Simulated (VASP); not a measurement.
# NaCa3 (P1) in VASP: further runs

NaCa3 is run at these levels: r2SCAN; tasks: single point.

All numbers are computed with VASP 6.6.1; they aren't measurements. Logs are shortened: lines on timing, memory, paths and dates and some standing lists are left out, and cuts for length are marked.

## 1. The cell of the first run

The typed cell holds 4 atoms: a = 6.124 Å, b = 6.124 Å, c = 6.124 Å, α = 60.00°, β = 60.00°, γ = 60.00°.

## 2. Single point, r2SCAN

Input file POSCAR:

```
NaCa3
1.0
    0.0000000000      4.3300890349      4.3300890349
    4.3300890349      0.0000000000      4.3300890349
    4.3300890349      4.3300890349      0.0000000000
Na Ca
1 3
Direct
    0.0279500000      0.9899900000      0.9993900000
    0.2253600000      0.2475800000      0.2609300000
    0.7192600000      0.7536900000      0.7284800000
    0.4741200000      0.4967400000      0.5543000000
```

Input file INCAR.step1:

```
SYSTEM = NaCa3
  ALGO = Normal
  EDIFF = 1E-4
  ENCUT = 520
  GGA = PE
  ISMEAR = 1
  LASPH = .True.
  LCHARG = .False.
  LREAL = .False.
  LWAVE = .True.
  NBANDS = 26
  NELM = 60
  PREC = Accurate
  SIGMA = 0.1
```

Input file INCAR.step2:

```
SYSTEM = NaCa3
  ALGO = Normal
  EDIFF = 1E-6
  ENCUT = 520
  ISIF = 2
  ISMEAR = 1
  ISTART = 1
  LASPH = .True.
  LCHARG = .False.
  LMIXTAU = .True.
  LREAL = .False.
  LWAVE = .False.
  METAGGA = R2SCAN
  NBANDS = 26
  NELM = 60
  PREC = Accurate
  SIGMA = 0.1
```

Input file KPOINTS:

```
k-points
0
Gamma
  3 3 3
  0 0 0
```

Potentials or basis: VASP PAW PBE potentials, release 64 (Na_pv, Ca_sv).

Launch:

```console
$ cat potpaw_PBE.64/Na_pv/POTCAR potpaw_PBE.64/Ca_sv/POTCAR > POTCAR
$ cp INCAR.step1 INCAR
$ mpirun -np 1 vasp_std > vasp.out
$ cp INCAR.step2 INCAR
$ mpirun -np 1 vasp_std > vasp.out
```

OUTCAR:

```text
SYSTEM = NaCa3
   EDIFF = 1E-6
   ENCUT = 520
   ISIF = 2
   ISMEAR = 1
   ISTART = 1
   LASPH = .True.
   LREAL = .False.
   METAGGA = R2SCAN
   NELM = 60
   PREC = Accurate

 ion  position               nearest neighbor table
   1  0.028  0.990  0.999-
   2  0.225  0.248  0.261-
   3  0.719  0.754  0.728-
   4  0.474  0.497  0.554-

  LATTYP: Found a face centered cubic cell.
 ALAT       =     8.6601780698

  Lattice vectors:

 A1 = (   0.0000000000,   4.3300890349,   4.3300890349)
 A2 = (   4.3300890349,   0.0000000000,   4.3300890349)
 A3 = (   4.3300890349,   4.3300890349,   0.0000000000)

Analysis of symmetry for initial positions (statically):
=====================================================================
 Subroutine PRICEL returns:
 Original cell was already a primitive cell.

 Routine SETGRP: Setting up the symmetry group for a
 face centered cubic supercell.

 Subroutine GETGRP returns: Found  1 space group operations
 (whereof  1 operations were pure point group operations)
 out of a pool of 48 trial point group operations.

The static configuration has the point symmetry C_1 .

Analysis of symmetry for dynamics (positions and initial velocities):
=====================================================================
 Subroutine PRICEL returns:
 Original cell was already a primitive cell.

 Routine SETGRP: Setting up the symmetry group for a
 face centered cubic supercell.

 Subroutine GETGRP returns: Found  1 space group operations
 (whereof  1 operations were pure point group operations)
 out of a pool of 48 trial point group operations.

The dynamic configuration has the point symmetry C_1 .

 Subroutine INISYM returns: Found  1 space group operations
 (whereof  1 operations are pure point group operations),
 and found     1 'primitive' translations

----------------------------------------------------------------------------------------

                                     Primitive cell

  volume of cell :     162.3755

  direct lattice vectors                    reciprocal lattice vectors
     0.000000000  4.330089035  4.330089035    -0.115471067  0.115471067  0.115471067
     4.330089035  0.000000000  4.330089035     0.115471067 -0.115471067  0.115471067
[... 75 lines left out ...]
   LASPH  =      T    aspherical Exc in radial PAW
   ENCUT  =  520.0 eV  38.22 Ry    6.18 a.u.  11.39 11.39 11.39*2*pi/ulx,y,z
   NELM   =     60;   NELMIN=  2; NELMDL=  0     # of ELM steps
   EDIFF  = 0.1E-05   stopping-criterion for ELM
   LREAL  =      F    real-space projection
   EDIFFG = 0.1E-04   stopping-criterion for IOM
   NSW    =      0    number of steps for IOM
   IBRION =     -1    ionic relax: 0-MD 1-quasi-New 2-CG
   NFREE  =      0    steps in history (QN), initial steepest desc. (CG)
   ISIF   =      2    stress and relaxation
   ISYM   =      2    0-nonsym 1-usesym 2-fastsym
   POTIM  = 0.5000    time-step for ionic-motion
   TEBEG  =    0.0;   TEEND  =   0.0 temperature during run
   PSTRESS=    0.0 pullay stress
   NELECT =      37.0000    total number of electrons
   NUPDOWN=      -1.0000    fix difference up-down
   EMIN   =  10.00;   EMAX   =-10.00  energy-range for DOS
   EFERMI =   0.00;   METHOD = LEGACY
   ISMEAR =     1;   SIGMA  =   0.10  broadening in eV -4-tet -1-fermi 0-gaus
   EFERMI_NEDOS =   21; number of points for ismear=-14 and -15
   IALGO  =     38    algorithm
   IMIX   =      4    mixing-type and parameters
     AMIX     =   0.40;   BMIX     =  1.00
     AMIX_MAG =   1.60;   BMIX_MAG =  1.00
  volume/ion in A,a.u.               =      40.59       273.94
  Fermi-wavevector in a.u.,A,eV,Ry     =   0.999928  1.889589 13.603857  0.999855
  Thomas-Fermi vector in A             =   2.132250
   LORBIT       =      0    0 simple, 1 ext, 2 COOP (PROOUT), +10 PAW based schemes
   METAGGA = R2SCAN    functional components
   LHFCALC =     F    Hartree Fock is set to
   AEXX    =    0.0000 exact exchange contribution
   IVDW    =     0    specifies the selected vdW correction
   LEPSILON=     F    determine dielectric tensor
   LRPA    =     F    only Hartree local field effects (RPA)
 non-spin polarized calculation
 Methfessel and Paxton  Order N= 1 SIGMA  =   0.10
  energy-cutoff  :      520.00
  volume of cell :      162.38
 maximum number of plane-waves:      4395
 NGX is ok and might be reduce to    48
   NGX = 23   NGY = 23   NGZ = 23

 number of electron      36.9999998 magnetization

 Free energy of the ion-electron system (eV)
  ---------------------------------------------------
  ext. energy  EPLUGINS =         0.00000000
  ---------------------------------------------------
  free energy    TOTEN  =       -23.83857596 eV

  energy without entropy =      -23.82773204  energy(sigma->0) =      -23.83496132

 E-fermi :   1.7686     XC(G=0):  -7.9695

 val. band max:        1.6156398416   @ k =  -0.3333   0.3333  -0.3333
 cond. band min:       1.7885652560   @ k =   0.3333   0.0000   0.3333
 fundamental gap:      0.1729254144
 Fermi energy:         1.7686077853

 k-point     1 :       0.0000    0.0000    0.0000
  band No.  band energies     occupation
      1     -42.2593      2.00000
      2     -42.2521      2.00000
      3     -42.1409      2.00000
      4     -23.6924      2.00000
      5     -23.6864      2.00000
      6     -23.6833      2.00000
[... 395 lines left out ...]
     25       3.8702      0.00000
     26       4.0824      0.00000

------------------------ aborting loop because EDIFF is reached ----------------------------------------

  FORCE on cell =-STRESS in cart. coord.  units (eV):
  Direction    XX          YY          ZZ          XY          YZ          ZX
  --------------------------------------------------------------------------------------
  -------------------------------------------------------------------------------------
  Total        0.9451644      0.5867295      1.1260086      0.2537284      0.1676679      0.3039225
  in kB        9.3260443      5.7893268     11.1104539      2.5035666      1.6543978      2.9988377
  external PRESSURE =       8.7419417 kB  Pullay stress =       0.0000000 kB

 VOLUME and BASIS-vectors are now :
 -----------------------------------------------------------------------------
  energy-cutoff  :      520.00
  volume of cell :      162.38
      direct lattice vectors                 reciprocal lattice vectors
     0.000000000  4.330089035  4.330089035    -0.115471067  0.115471067  0.115471067
     4.330089035  0.000000000  4.330089035     0.115471067 -0.115471067  0.115471067
     4.330089035  4.330089035  0.000000000     0.115471067  0.115471067 -0.115471067

 POSITION                                       TOTAL-FORCE (eV/Angst)
 -----------------------------------------------------------------------------------
      8.61419      4.44847      4.40777         0.078862     -0.291411     -0.219235
      2.20189      2.10568      2.04787         0.174385      0.260288      0.021199
      6.41793      6.26884      6.37800         0.358097      0.669364      0.301136
      4.55110      4.45315      4.20391        -0.611344     -0.638242     -0.103100
 -----------------------------------------------------------------------------------
    total drift:                               -0.002741     -0.014410      0.002752

  FREE ENERGIE OF THE ION-ELECTRON SYSTEM (eV)
  ---------------------------------------------------
  free  energy   TOTEN  =       -23.8385759604 eV

  energy  without entropy=      -23.8277320415  energy(sigma->0) =      -23.83496132
```

OSZICAR.step1:

```text
N       E                     dE             d eps       ncg     rms          rms(c)
DAV:   1     0.358566924930E+03    0.35857E+03   -0.17259E+04   728   0.133E+03
DAV:   2     0.165509990382E+02   -0.34202E+03   -0.33810E+03   728   0.402E+02
DAV:   3    -0.374578195522E+01   -0.20297E+02   -0.20055E+02  1256   0.859E+01
DAV:   4    -0.636085128534E+01   -0.26151E+01   -0.26113E+01  1224   0.211E+01
DAV:   5    -0.649163740002E+01   -0.13079E+00   -0.13073E+00  1120   0.443E+00    0.360E+00
DAV:   6    -0.643919932063E+01    0.52438E-01   -0.16092E-01  1016   0.271E+00    0.210E+00
DAV:   7    -0.643350880976E+01    0.56905E-02   -0.67943E-02   928   0.181E+00    0.416E-01
DAV:   8    -0.643299128154E+01    0.51753E-03   -0.63538E-03  1096   0.650E-01    0.776E-02
DAV:   9    -0.643294633016E+01    0.44951E-04   -0.71925E-04  1080   0.148E-01
   1 F= -.64329463E+01 E0= -.64291424E+01  d E =-.114118E-01
```

Run time: 2.1 min. Hardware: 1 thread of Intel Xeon 6975P-C (Granite Rapids), shared host; peak memory 0.37 GiB.

What came out:

```
Free energy   : -23.8386 eV
Pressure      : 0.9 GPa
Largest force : 0.890 eV/Å
```

Forces in eV/Å, atoms in the order of the input:
```
Na   0.079 -0.291 -0.219
Ca   0.174  0.260  0.021
Ca   0.358  0.669  0.301
Ca  -0.611 -0.638 -0.103
```

Stress tensor (GPa, compression positive):
```
0.93 0.25 0.30
0.25 0.58 0.17
0.30 0.17 1.11
```

Caveat: the k points lie up to 0.42 Å⁻¹ apart; the PAW data sets were made with another functional, which shifts forces and pressure a little.

(Part 1 of 2 ends here.)
